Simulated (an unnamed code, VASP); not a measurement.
# KF (Carobbiite) in two plane-wave programs, part 2 of 2

One calculation is typed for both programs; each brings its own data sets. How far apart do they land? The structure shown is the end of the unnamed-code relaxation below.

VASP 6.6.1 and the unnamed code.

So far: Set-up; the unnamed code: relaxation, HSE06.

### Step 3. VASP: single point, HSE06

Level of this step: HSE06; plane waves and PAW (K_sv, F) (VASP).

The same cell, functional, mesh and smearing now go to VASP, with its own data sets.

Lines of VASP's logs that name or quote its potential files are left out.

The run reads the wave functions of an earlier VASP run, which isn't shown here.

INCAR reads:

```
SYSTEM = KF
PREC = Accurate
ENCUT = 520
EDIFF = 1E-06
NELM = 100
ISMEAR = 0
SIGMA = 0.02
LREAL = .FALSE.
ALGO = Normal
LHFCALC = .TRUE.
AEXX = 0.25
GGA = PE
HFSCREEN = 0.208
LASPH = .TRUE.
NBANDS = 14
PRECFOCK = Fast
LORBIT = 11
LWAVE = .FALSE.
LCHARG = .FALSE.
KPAR = 8
ISIF = 2
```

POSCAR reads:

```
KF
1.0
    0.0000000000      2.6848844633      2.6848844633
    2.6848844633      0.0000000000      2.6848844633
    2.6848844633      2.6848844633      0.0000000000
K F
1 1
Direct
    0.0000000000      0.0000000000      0.0000000000
    0.5000000000      0.5000000000      0.5000000000
```

KPOINTS reads:

```
Automatic mesh
0
Gamma
6 6 6
0 0 0
```

The projector-augmented-wave data sets are K_sv and F (PBE family, release 64).

On the command line:

```sh
mpirun -np 8 vasp_std
```

Numbers of over 12 decimals in the logs are rounded to 6 here.

The log of the run:

```text
[banner, memory and clock lines left out]
running    8 mpi-ranks, on    1 nodes
 distrk:  each k-point on    1 cores,    8 groups
 distr:  one band on    1 cores,    1 groups

 POSCAR found type information on POSCAR K F
 POSCAR found :  2 types and       2 ions
|                                                                             |
|           W    W    AA    RRRRR   N    N  II  N    N   GGGG   !!!           |
|           W    W   A  A   R    R  NN   N  II  NN   N  G    G  !!!           |
|           W    W  A    A  R    R  N N  N  II  N N  N  G       !!!           |
|           W WW W  AAAAAA  RRRRR   N  N N  II  N  N N  G  GGG   !            |
|           WW  WW  A    A  R   R   N   NN  II  N   NN  G    G                |
|           W    W  A    A  R    R  N    N  II  N    N   GGGG   !!!           |
|                                                                             |
|     For optimal performance we recommend to set                             |
|       NCORE = 2 up to number-of-cores-per-socket                            |
|     NCORE specifies how many cores store one orbital (NPAR=cpu/NCORE).      |
|     This setting can greatly improve the performance of VASP for DFT.       |
|     The default, NCORE=1 might be grossly inefficient on modern             |
|     multi-core architectures or massively parallel machines. Do your        |
|     Unfortunately you need to use the default for GW and RPA                |
|     calculations (for HF NCORE is supported but not extensively tested      |
|     yet).                                                                   |
|                                                                             |

 LDA part: xc-table for (Slater+PW92), standard interpolation
 found WAVECAR, reading the header
 POSCAR, INCAR and KPOINTS ok, starting setup
 FFT: planning ... GRIDC
 FFT: planning ... GRID_SOFT
 FFT: planning ... GRID
 reading WAVECAR
 the WAVECAR file was read successfully
 initial charge from wavefunction
 entering main loop
       N       E                     dE             d eps       ncg     rms          rms(c)
DAV:   1    -0.997174628449E+01   -0.99717E+01   -0.15166E-01   494   0.518E+00    0.144E+00
DAV:   2    -0.996678940248E+01    0.49569E-02   -0.17127E-02   580   0.124E+00    0.749E-01
DAV:   3    -0.996627592133E+01    0.51348E-03   -0.29895E-03   526   0.449E-01    0.402E-01
DAV:   4    -0.996605777967E+01    0.21814E-03   -0.18793E-04   606   0.133E-01    0.232E-01
DAV:   5    -0.996596088106E+01    0.96899E-04   -0.12713E-04   520   0.102E-01    0.136E-01
DAV:   6    -0.996593496397E+01    0.25917E-04   -0.12883E-05   496   0.393E-02    0.802E-02
DAV:   7    -0.996592585636E+01    0.91076E-05   -0.38877E-06   496   0.208E-02    0.471E-02
DAV:   8    -0.996592360726E+01    0.22491E-05   -0.17393E-06   472   0.133E-02    0.281E-02
DAV:   9    -0.996592311785E+01    0.48941E-06   -0.58020E-07   332   0.820E-03
   1 F= -.99659231E+01 E0= -.99659231E+01  d E =-.793522E-24
```

From OUTCAR (step 3):

```text
ion  position               nearest neighbor table
   1  0.000  0.000  0.000-   2 2.68   2 2.68   2 2.68   2 2.68   2 2.68   2 2.68
   2  0.500  0.500  0.500-   1 2.68   1 2.68   1 2.68   1 2.68   1 2.68   1 2.68

  LATTYP: Found a face centered cubic cell.
 ALAT       =     5.3697689266

 Subroutine GETGRP returns: Found 48 space group operations
 (whereof 48 operations were pure point group operations)

The static configuration has the point symmetry O_h .

 Found     16 irreducible k-points:

   k-points           NKPTS =     16   k-points in BZ     NKDIM =    216   number of bands    NBANDS=     14

   dimension x,y,z NGX =    28 NGY =   28 NGZ =   28
   dimension x,y,z NGXF=    56 NGYF=   56 NGZF=   56

   ENCUT  =  520.0 eV  38.22 Ry    6.18 a.u.   7.06  7.06  7.06*2*pi/ulx,y,z

   NELECT =      16.0000    total number of electrons

 k-points in reciprocal lattice and weights: Automatic mesh
   0.00000000  0.00000000  0.00000000       0.005
   0.16666667  0.00000000  0.00000000       0.037
   0.33333333  0.00000000  0.00000000       0.037
   0.50000000  0.00000000  0.00000000       0.019
   0.16666667  0.16666667  0.00000000       0.028
   0.33333333  0.16666667  0.00000000       0.111
   0.50000000  0.16666667  0.00000000       0.111
  -0.33333333  0.16666667  0.00000000       0.111
  -0.16666667  0.16666667  0.00000000       0.056
[...]
-0.33333333  0.33333333  0.16666667       0.111
  -0.33333333  0.50000000  0.16666667       0.056

  exchange ACFDT corr.  =         0.00000000  see jH, gK, PRB 81, 115126

 average (electrostatic) potential at core
       1 -31.4599       2 -70.6692

 E-fermi :  -4.2903

 k-point     1 :       0.0000    0.0000    0.0000
  band No.  band energies     occupation
    ...
      4     -14.0138      2.00000
      5     -14.0138      2.00000
      6      -4.4270      2.00000
      7      -4.4270      2.00000
      8      -4.4269      2.00000
      9       3.6521      0.00000
     10       8.5364      0.00000
     11       8.5364      0.00000
     12       8.5364      0.00000
     13      10.3575      0.00000
    ...

 k-point     2 :       0.1667    0.0000    0.0000
  band No.  band energies     occupation
    ...
      4     -14.0216      2.00000
      5     -14.0216      2.00000
      6      -4.6450      2.00000
      7      -4.5135      2.00000
      8      -4.5134      2.00000
      9       4.3942      0.00000
     10       8.0809      0.00000
     11       8.9172      0.00000
     12       8.9172      0.00000
     13      10.6251      0.00000
    ...

 k-point     3 :       0.3333    0.0000    0.0000
  band No.  band energies     occupation
    ...
      4     -14.0371      2.00000
      5     -14.0371      2.00000
      6      -5.0244      2.00000
      7      -4.6820      2.00000
      8      -4.6819      2.00000
      9       5.9962      0.00000
     10       7.7501      0.00000
     11       9.6941      0.00000
     12       9.6941      0.00000
     13      11.4982      0.00000
    ...

  Total        0.0188830      0.0188830      0.0188830      0.0000000     -0.0000000      0.0000000
  in kB        0.7815806      0.7815806      0.7815806      0.0000000     -0.0000000      0.0000000
  external PRESSURE =       0.7815806 kB  Pullay stress =       0.0000000 kB

  energy-cutoff  :      520.00
  volume of cell :       38.71
      direct lattice vectors                 reciprocal lattice vectors
     0.000000000  2.684884463  2.684884463    -0.186227753  0.186227753  0.186227753
     2.684884463  0.000000000  2.684884463     0.186227753 -0.186227753  0.186227753
     2.684884463  2.684884463  0.000000000     0.186227753  0.186227753 -0.186227753

 POSITION                                       TOTAL-FORCE (eV/Angst)
 -----------------------------------------------------------------------------------
      0.00000      0.00000      0.00000        -0.000000     -0.000000     -0.000000
      2.68488      2.68488      2.68488         0.000000      0.000000      0.000000
 -----------------------------------------------------------------------------------
    total drift:                               -0.000000     -0.000000     -0.000000

  FREE ENERGIE OF THE ION-ELECTRON SYSTEM (eV)
  ---------------------------------------------------
  free  energy   TOTEN  =        -9.9659231178 eV

  energy  without entropy=       -9.9659231178  energy(sigma->0) =       -9.96592312

 total charge
# of ion       s       p       d       tot
------------------------------------------
    1        1.958   5.636   0.024   7.618
    2        1.738   4.388   0.000   6.126
--------------------------------------------------
tot          3.697  10.024   0.024  13.745

[... 3 further parts left out ...]
```

The run ends at a pressure of 0.08 GPa.

### Step 4. Comparison

Known differences besides the potentials themselves: exact exchange at q = 0 is treated differently, which shows on coarse meshes; VASP keeps PBE cores, the unnamed code makes them for the functional; the cutoff is 420 eV in the unnamed code and 520 eV in VASP; the unnamed code's pressure holds a Pulay correction, VASP's none; VASP takes a coarser grid for exact exchange (PRECFOCK = Fast). Total energies have different zeros and are not compared.

Both answers:

| quantity | unnamed code | VASP | difference |
| --- | --- | --- | --- |
| pressure (GPa) | 0.00 | 0.08 | -0.07 |
| gap on the k mesh (eV) | 8.098 | 8.079 | +0.019 |

A gap on the mesh is an upper bound, since the band edges may lie between its points.

### Step 5. Summary of results

```yaml
difference_in_gap_on_the_k_mesh_single_point_hse06: 0.019 eV
```

What this shows: The difference in gap on the k mesh is 0.019 eV (single point, HSE06), within the 0.08 eV picked in this series as the mark of a large difference. 1 further pair of this series is not shown here. Such differences can come from data sets, numerical settings and the points named under the comparisons, not from the functional's error against experiment.

[Lines on the potential files, build, host, timing and source positions are cut from VASP's logs without a mark.]

[Logs are printed without paths, hosts, clocks, repeated set-up lines and the standing remarks that a program may print on its own settings, such as how far it seeks lower states.]

[Hosts, paths, dates, database ids (printed as entryN), source tags and the programs' standing remarks are cut or masked in the printed files.]

[VASP runs that did not converge can be left out without a line of their own.]
